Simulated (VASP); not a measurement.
# K8Ti3F24 (a cell with a defect) in VASP: single point with HSE06

Aim: the single point of K8Ti3F24 (a cell with a defect) with HSE06.

Program: VASP 6.6.1. These are calculated values, not measurements. Logs are shortened: lines on timing, memory, paths and dates and some standing lists are left out, and cuts for length are marked.

### Step 1. The cell of the first run

The cell holds a defect, 35 atoms: a = 10.925 Å, b = 10.925 Å, c = 7.356 Å, α = 105.51°, β = 105.51°, γ = 129.79°.

### Step 2. Single point, HSE06

The input, POSCAR:

```
K8Ti3F24
1.0
   -8.5671013873      4.9462182921      4.6353978766
    8.5671013873     -4.9462182921      4.6353978766
    2.8557004624      4.9462182921     -4.6353978766
K Ti F
8 3 24
Direct
    0.2782552054      0.1515469872      0.5871551113
    0.2894287295      0.5550232530      0.0067823712
    0.7637571417      0.0702777046     -0.0177897533
    0.6995560636      0.5676307227      0.4240095011
    0.3990106474      0.5343112577      0.5793413831
    0.3431692792      1.0139121118     -0.0056010622
    0.8163765662      0.5418562568      0.0029665898
    0.8221927379      0.9599368803      0.4198856068
    0.0557286974      0.0477694871      0.0007444402
   -0.0664761489      0.4264764781      0.5133878323
    0.4086124776     -0.0790878304      0.4775388689
    0.2752865826     -0.0893955567      0.5960095844
    0.5179107707      0.6300808993      0.3298310393
    1.0137149004      0.0831512601      0.2258142398
    0.8186010269      0.4570500481      0.6311221943
    0.5274749271      0.3068568681      0.0066824983
    0.4201893260      0.7927543720      0.5898157969
    0.9234003629      0.3000028334      0.6445493277
    1.0285927916      0.8597238339     -0.0050117422
    0.1923170283      0.3060732917      0.6782238527
    0.1698035933      0.6808687544      0.1892640262
    0.6867348346      0.1816026107      0.2328377524
    0.7885163080      0.8593424556      0.7723795077
    0.3219718376      0.2407018795      0.2284084590
    0.1825889236      0.6688227060      0.7871176322
    0.6479439730      0.1621801727      0.7671533487
    0.9029189720      0.7958787603      0.3170843887
    0.0496182912      0.3986231647      0.3891316219
    0.0931863389      1.0097333954      0.7715646907
    0.5830694320      0.4773846556      0.6890230012
    0.5415306141      0.9270676068      0.3636685703
    0.0782819412      0.2334563347     -0.0018720806
   -0.0711670421      0.5433605229      0.3768163732
    0.4026578801      0.0567347596      0.3767302941
    0.5735398512      0.7954113921     -0.0004693004
```

The input, INCAR.step1:

```
PREC = Accurate ; ENCUT = 520
EDIFF = 1E-5 ; ISMEAR = -1
SIGMA = 0.01 ; LREAL = Auto
LASPH = True ; NELM = 80
ALGO = Normal ; ISIF = 2
LWAVE = True ; LCHARG = False
NBANDS = 161 ; GGA = PE
NELECT = 280.0 ; LUSENCCL = False
```

The input, INCAR.step2:

```
PREC = Accurate ; ENCUT = 520
EDIFF = 1E-7 ; ISMEAR = -1
SIGMA = 0.01 ; LREAL = Auto
LASPH = True ; NELM = 80
ALGO = Normal ; ISIF = 2
LWAVE = False ; LCHARG = False
GGA = PE ; LHFCALC = True
HFSCREEN = 0.2079 ; PRECFOCK = Fast
NBANDS = 161 ; ISTART = 1
NELECT = 280.0 ; LUSENCCL = False
```

The input, KPOINTS:

```
regular mesh
0
Gamma
  1 1 1
```

Potentials or basis: VASP PAW PBE potentials, release 64 (K_sv, Ti_sv, F).

On the command line:

```bash
cat potpaw_PBE.64/K_sv/POTCAR potpaw_PBE.64/Ti_sv/POTCAR potpaw_PBE.64/F/POTCAR > POTCAR
cp INCAR.step1 INCAR
mpirun -np 1 vasp_gam > vasp.out
cp INCAR.step2 INCAR
mpirun -np 1 vasp_gam > vasp.out
```

OUTCAR:

```text
PREC = Accurate
   ENCUT = 520
   EDIFF = 1E-7
   ISMEAR = -1
   LREAL = Auto
   LASPH = True
   NELM = 80
   ISIF = 2
   GGA = PE
   LHFCALC = True
   HFSCREEN = 0.2079
   PRECFOCK = Fast
   ISTART = 1
   NELECT = 280.0

 ion  position               nearest neighbor table
   1  0.278  0.152  0.587-  20 2.44  30 2.53  16 2.57  29 2.63  12 2.63  27 2.64  34 2.72  14 2.84
                             5 3.51   8 3.57   7 3.66   6 3.79
   2  0.289  0.555  0.007-  13 2.39  20 2.41  35 2.50  18 2.63  32 2.66  31 2.66  25 2.73  21 2.77
                             8 3.62   5 3.65
   3  0.764  0.070  0.982-  35 2.39  28 2.55  26 2.55  22 2.55  17 2.56  32 2.61  23 2.62  14 2.73
                             9 3.32   5 3.67   8 3.77
   4  0.700  0.568  0.424-  13 2.48  16 2.54  27 2.58  24 2.66  30 2.67  15 2.72  33 2.78  23 2.83
                             8 3.59   5 3.59   7 3.66
   5  0.399  0.534  0.579-  30 2.47  20 2.55  35 2.55  13 2.59  17 2.66  23 2.73  28 2.74   1 3.51
                             4 3.59   2 3.65   3 3.67
   6  0.343  0.014  0.994-  16 2.41  12 2.53  34 2.55  22 2.55  25 2.58  19 2.69  29 2.75  24 2.80
                             1 3.79
   7  0.816  0.542  0.003-  27 2.45  30 2.45  16 2.50  15 2.66  33 2.69  19 2.70  21 2.76   4 3.66
                             1 3.66
   8  0.822  0.960  0.420-  27 2.49  35 2.54  13 2.59  20 2.60  14 2.69  31 2.74   1 3.57   4 3.59
                             2 3.62   3 3.77
   9  0.056  0.048  0.001-  24 1.84  14 1.84  29 1.84  23 1.85  19 1.86  32 1.89   3 3.32
  10  0.934  0.426  0.513-  33 1.84  15 1.84  18 1.85  25 1.86  28 1.87  22 1.88
  11  0.409  0.921  0.478-  31 1.84  12 1.85  34 1.86  17 1.86  21 1.87  26 1.88
  12  0.275  0.911  0.596-  11 1.85   6 2.53   1 2.63
  13  0.518  0.630  0.330-   2 2.39   4 2.48   8 2.59   5 2.59
  14  0.014  0.083  0.226-   9 1.84   8 2.69   3 2.73   1 2.84
  15  0.819  0.457  0.631-  10 1.84   7 2.66   4 2.72
  16  0.527  0.307  0.007-   6 2.41   7 2.50   4 2.54   1 2.57
  17  0.420  0.793  0.590-  11 1.86   3 2.56   5 2.66
  18  0.923  0.300  0.645-  10 1.85   2 2.63
  19  0.029  0.860  0.995-   9 1.86   6 2.69   7 2.70
  20  0.192  0.306  0.678-   2 2.41   1 2.44   5 2.55   8 2.60
  21  0.170  0.681  0.189-  11 1.87   7 2.76   2 2.77
  22  0.687  0.182  0.233-  10 1.88   6 2.55   3 2.55
  23  0.789  0.859  0.772-   9 1.85   3 2.62   5 2.73   4 2.83
  24  0.322  0.241  0.228-   9 1.84   4 2.66   6 2.80
  25  0.183  0.669  0.787-  10 1.86   6 2.58   2 2.73
  26  0.648  0.162  0.767-  11 1.88   3 2.55
  27  0.903  0.796  0.317-   7 2.45   8 2.49   4 2.58   1 2.64
  28  0.050  0.399  0.389-  10 1.87   3 2.55   5 2.74
  29  0.093  0.010  0.772-   9 1.84   1 2.63   6 2.75
  30  0.583  0.477  0.689-   7 2.45   5 2.47   1 2.53   4 2.67
  31  0.542  0.927  0.364-  11 1.84   2 2.66   8 2.74
  32  0.078  0.233  0.998-   9 1.89   3 2.61   2 2.66
  33  0.929  0.543  0.377-  10 1.84   7 2.69   4 2.78
  34  0.403  0.057  0.377-  11 1.86   6 2.55   1 2.72
  35  0.574  0.795  1.000-   3 2.39   2 2.50   8 2.54   5 2.55

  LATTYP: Found a face centered orthorhombic cell.
 ALAT       =     9.2707957532
 B/A-ratio  =     1.2321274412
 C/A-ratio  =     2.1341073296

  Lattice vectors:

 A1 = (  11.4228018497,   0.0000000000,   0.0000000000)
 A2 = (   8.5671013873,  -4.9462182921,  -4.6353978766)
 A3 = (   2.8557004624,   4.9462182921,  -4.6353978766)

Analysis of symmetry for initial positions (statically):
=====================================================================
 Subroutine PRICEL returns:
 Original cell was already a primitive cell.

 Routine SETGRP: Setting up the symmetry group for a
 face centered orthorhombic supercell.

 Subroutine GETGRP returns: Found  1 space group operations
 (whereof  1 operations were pure point group operations)
 out of a pool of  8 trial point group operations.

The static configuration has the point symmetry C_1 .

Analysis of symmetry for dynamics (positions and initial velocities):
=====================================================================
 Subroutine PRICEL returns:
 Original cell was already a primitive cell.

 Routine SETGRP: Setting up the symmetry group for a
 face centered orthorhombic supercell.

 Subroutine GETGRP returns: Found  1 space group operations
 (whereof  1 operations were pure point group operations)
 out of a pool of  8 trial point group operations.

The dynamic configuration has the point symmetry C_1 .

 Subroutine INISYM returns: Found  1 space group operations
 (whereof  1 operations are pure point group operations),
 and found     1 'primitive' translations

----------------------------------------------------------------------------------------

                                     Primitive cell

  volume of cell :     523.7969

  direct lattice vectors                    reciprocal lattice vectors
    -8.567101387  4.946218292  4.635397877     0.000000000  0.101087330  0.107865606
     8.567101387 -4.946218292  4.635397877     0.087544196  0.050543665  0.107865606
     2.855700462  4.946218292 -4.635397877     0.087544196  0.151630995  0.000000000

  length of vectors
    10.924615098 10.924615098  7.355747005     0.147829757  0.147829757  0.175088391

  position of ions in fractional coordinates (direct lattice)
     0.278255205  0.151546987  0.587155111
     0.289428730  0.555023253  0.006782371
     0.763757142  0.070277705  0.982210247
     0.699556064  0.567630723  0.424009501
     0.399010647  0.534311258  0.579341383
     0.343169279  0.013912112  0.994398938
[... 27 lines left out ...]
     0.402657880  0.056734760  0.376730294
     0.573539851  0.795411392  0.999530700

  ion indices of the primitive-cell ions
   primitive index   ion index
                 1           1
                 2           2
                 3           3
                 4           4
                 5           5
                 6           6
[... 27 lines left out ...]
                34          34
                35          35

----------------------------------------------------------------------------------------

 KPOINTS: regular mesh

Automatic generation of k-mesh.
 Grid dimensions read from file:
 generate k-points for:    1    1    1

 Generating k-lattice:

  Cartesian coordinates                     Fractional coordinates (reciprocal lattice)
     0.000000000  0.101087330  0.107865606     1.000000000  0.000000000  0.000000000
     0.087544196  0.050543665  0.107865606     0.000000000  1.000000000  0.000000000
     0.087544196  0.151630995  0.000000000    -0.000000000  0.000000000  1.000000000

  Length of vectors
     0.147829757  0.147829757  0.175088391

  Shift w.r.t. Gamma in fractional coordinates (k-lattice)
     0.000000000  0.000000000  0.000000000

 Subroutine IBZKPT returns following result:
 ===========================================

 Found      1 irreducible k-points:

 Following reciprocal coordinates:
            Coordinates               Weight
  0.000000  0.000000  0.000000      1.000000
   k-points           NKPTS =      1   k-points in BZ     NKDIM =      1   number of bands    NBANDS=    161
   number of dos      NEDOS =    301   number of ions     NIONS =     35
   total plane-waves  NPLWV = 395136
   dimension x,y,z NGX =    84 NGY =   84 NGZ =   56
   dimension x,y,z NGXF=   168 NGYF=  168 NGZF=  112
   ions per type =               8   3  24
   NGX,Y,Z   is equivalent  to a cutoff of  12.78, 12.78, 12.66 a.u.
   NGXF,Y,Z  is equivalent  to a cutoff of  25.57, 25.57, 25.31 a.u.
 SYSTEM =  unknown system
   PREC   = accura    normal or accurate (medium, high low for compatibility)
   ISTART =      1    job   : 0-new  1-cont  2-samecut
   ICHARG =      0    charge: 1-file 2-atom 10-const
   ISPIN  =      1    spin polarized calculation?
   LNONCOLLINEAR =      F non collinear calculations
   LSORBIT =      F    spin-orbit coupling
   LASPH  =      T    aspherical Exc in radial PAW
   ENCUT  =  520.0 eV  38.22 Ry    6.18 a.u.  20.31 20.31 13.68*2*pi/ulx,y,z
   NELM   =     80;   NELMIN=  2; NELMDL=  0     # of ELM steps
   EDIFF  = 0.1E-06   stopping-criterion for ELM
   LREAL  =      T    real-space projection
   EDIFFG = 0.1E-05   stopping-criterion for IOM
   NSW    =      0    number of steps for IOM
   IBRION =     -1    ionic relax: 0-MD 1-quasi-New 2-CG
   NFREE  =      0    steps in history (QN), initial steepest desc. (CG)
   ISIF   =      2    stress and relaxation
   ISYM   =      3    0-nonsym 1-usesym 2-fastsym
   POTIM  = 0.5000    time-step for ionic-motion
   TEBEG  =    0.0;   TEEND  =   0.0 temperature during run
   PSTRESS=    0.0 pullay stress
   NELECT =     280.0000    total number of electrons
   NUPDOWN=      -1.0000    fix difference up-down
   EMIN   =  10.00;   EMAX   =-10.00  energy-range for DOS
   EFERMI =   0.00;   METHOD = LEGACY
   ISMEAR =    -1;   SIGMA  =   0.01  broadening in eV -4-tet -1-fermi 0-gaus
   EFERMI_NEDOS =   21; number of points for ismear=-14 and -15
   IALGO  =     38    algorithm
   IMIX   =      1    mixing-type and parameters
     AMIX     =   0.40;   BMIX     =  1.00
     AMIX_MAG =   1.60;   BMIX_MAG =  1.00
  volume/ion in A,a.u.               =      14.97       100.99
  Fermi-wavevector in a.u.,A,eV,Ry     =   1.328638  2.510761 24.018063  1.765278
  Thomas-Fermi vector in A             =   2.457860
   LORBIT       =      0    0 simple, 1 ext, 2 COOP (PROOUT), +10 PAW based schemes
   GGA     = PE    functional components
   LHFCALC =     T    Hartree Fock is set to
   PRECFOCK=fast      Normal, Fast or Accurate (Low or Medium for compatibility)
   ENCUT4O =  -1.0   cutoff for four orbital integrals eV
   NKREDX  =     1    reduce k-point grid by
   NKREDY  =     1    reduce k-point grid by
   NKREDZ  =     1    reduce k-point grid by
   AEXX    =    0.2500 exact exchange contribution
   HFSCREEN=    0.2079 screening length (either q_TF or 0.3 A-1)
   HFSCREENC=   0.2079 screening length for correlation (either q_TF or 0.3 A-1)
   ENCUTFOCK=  -1.0 apply spherical cutoff to Coloumb kernel
   IVDW    =     0    specifies the selected vdW correction
   LEPSILON=     F    determine dielectric tensor
   LRPA    =     F    only Hartree local field effects (RPA)
 non-spin polarized calculation
  energy-cutoff  :      520.00
  volume of cell :      523.80
 maximum number of plane-waves:      7061
 NGX is ok and might be reduce to    84
  NGX = 42; NGY = 42; NGZ = 28

 number of electron     280.0000014 magnetization

 Free energy of the ion-electron system (eV)
  ---------------------------------------------------
  ext. energy  EPLUGINS =         0.00000000
  ---------------------------------------------------
  free energy    TOTEN  =      -223.91623178 eV

  energy without entropy =     -223.91623178  energy(sigma->0) =     -223.91623178

 E-fermi :  -2.0544     XC(G=0):  -7.4886

 val. band max:       -2.4123026754   @ k =   0.0000   0.0000   0.0000
 cond. band min:       2.2465880837   @ k =   0.0000   0.0000   0.0000
 fundamental gap:      4.6588907591
 Fermi energy:        -2.0543661778

 k-point     1 :       0.0000    0.0000    0.0000
  band No.  band energies     occupation
      1     -64.0686      2.00000
      2     -64.0233      2.00000
      3     -63.9737      2.00000
      4     -38.8123      2.00000
      5     -38.8004      2.00000
      6     -38.7549      2.00000
[... 144 lines left out ...]
    151       4.9170      0.00000
    152       5.0368      0.00000
 [bands above 152 left out]

------------------------ aborting loop because EDIFF is reached ----------------------------------------

  FORCE on cell =-STRESS in cart. coord.  units (eV):
  Direction    XX          YY          ZZ          XY          YZ          ZX
  --------------------------------------------------------------------------------------
  -------------------------------------------------------------------------------------
  Total       36.3612813     37.0564121     34.0430351      0.2824023      0.3484274     -0.7475743
  in kB      111.2210076    113.3472568    104.1300123      0.8638054      1.0657612     -2.2866622
  external PRESSURE =     109.5660922 kB  Pullay stress =       0.0000000 kB

 VOLUME and BASIS-vectors are now :
 -----------------------------------------------------------------------------
  energy-cutoff  :      520.00
  volume of cell :      523.80
      direct lattice vectors                 reciprocal lattice vectors
    -8.567101387  4.946218292  4.635397877     0.000000000  0.101087330  0.107865606
     8.567101387 -4.946218292  4.635397877     0.087544196  0.050543665  0.107865606
     2.855700462  4.946218292 -4.635397877     0.087544196  0.151630995  0.000000000

 POSITION                                       TOTAL-FORCE (eV/Angst)
 -----------------------------------------------------------------------------------
      0.59122      3.53092     -0.72939        -0.020127     -0.020490      0.004073
      2.29474     -1.28014      3.88293         0.038730     -0.012726     -0.042377
     -3.13621      8.28833     -0.68685         0.016623     -0.023725      0.050026
      0.08063      2.74978      3.90846        -0.000914      0.038393      0.000167
      2.81356      2.19632      1.64084         0.009160     -0.048778      0.002665
      0.01893      6.54709     -2.95422        -0.050189      0.022550     -0.043942
[... 27 lines left out ...]
     -1.88773      3.57440      0.38317        -0.067180      0.084491     -0.081639
      4.75516      3.84647      1.71241        -0.008358      0.008446     -0.023203
 -----------------------------------------------------------------------------------
    total drift:                                0.020302     -0.006446      0.011714

  FREE ENERGIE OF THE ION-ELECTRON SYSTEM (eV)
  ---------------------------------------------------
  free  energy   TOTEN  =      -223.9162317785 eV

  energy  without entropy=     -223.9162317785  energy(sigma->0) =     -223.91623178
```

It took 8.2 min on 1 × NVIDIA H100 80GB with 1 thread of AMD EPYC 7R13 (Zen 3), shared host; peak memory 1.6 GiB.

Results:

```yaml
Free_energy: -223.9162 eV
Largest_force: 0.183 eV/Å
```

Forces on the atoms (eV/Å):
```
K   -0.020 -0.020  0.004
K    0.039 -0.013 -0.042
K    0.017 -0.024  0.050
K   -0.001  0.038  0.000
K    0.009 -0.049  0.003
K   -0.050  0.023 -0.044
K   -0.077  0.040  0.029
K    0.059  0.015 -0.001
Ti  -0.011  0.003  0.018
Ti   0.024 -0.011 -0.025
Ti   0.002  0.008 -0.015
F   -0.116 -0.011  0.098
F    0.002 -0.015 -0.017
F   -0.107 -0.069  0.114
F   -0.124  0.012  0.066
F    0.010 -0.010  0.018
F    0.074 -0.115  0.059
F    0.053 -0.074  0.061
F    0.078 -0.046  0.074
F    0.017  0.009 -0.019
F    0.035  0.076  0.035
F    0.066  0.104  0.069
F   -0.001  0.127  0.118
F   -0.003 -0.133 -0.117
F   -0.047 -0.082 -0.057
F   -0.032 -0.082 -0.035
F   -0.016 -0.012  0.022
F    0.106 -0.012 -0.039
F    0.110  0.068 -0.130
F    0.008  0.018  0.026
F    0.121 -0.011 -0.071
F   -0.085  0.052 -0.075
F   -0.063  0.103 -0.071
F   -0.067  0.084 -0.082
F   -0.008  0.008 -0.023
```

Caveat: the k points lie up to 0.93 Å⁻¹ apart, too coarse for converged energies, forces and pressures; the cell carries a net charge on a neutralising background, which shifts energy and pressure; the cell is charged against a uniform background, so pressure and absolute levels hang on convention; the PAW data sets were made with another functional, which shifts forces and pressure a little.
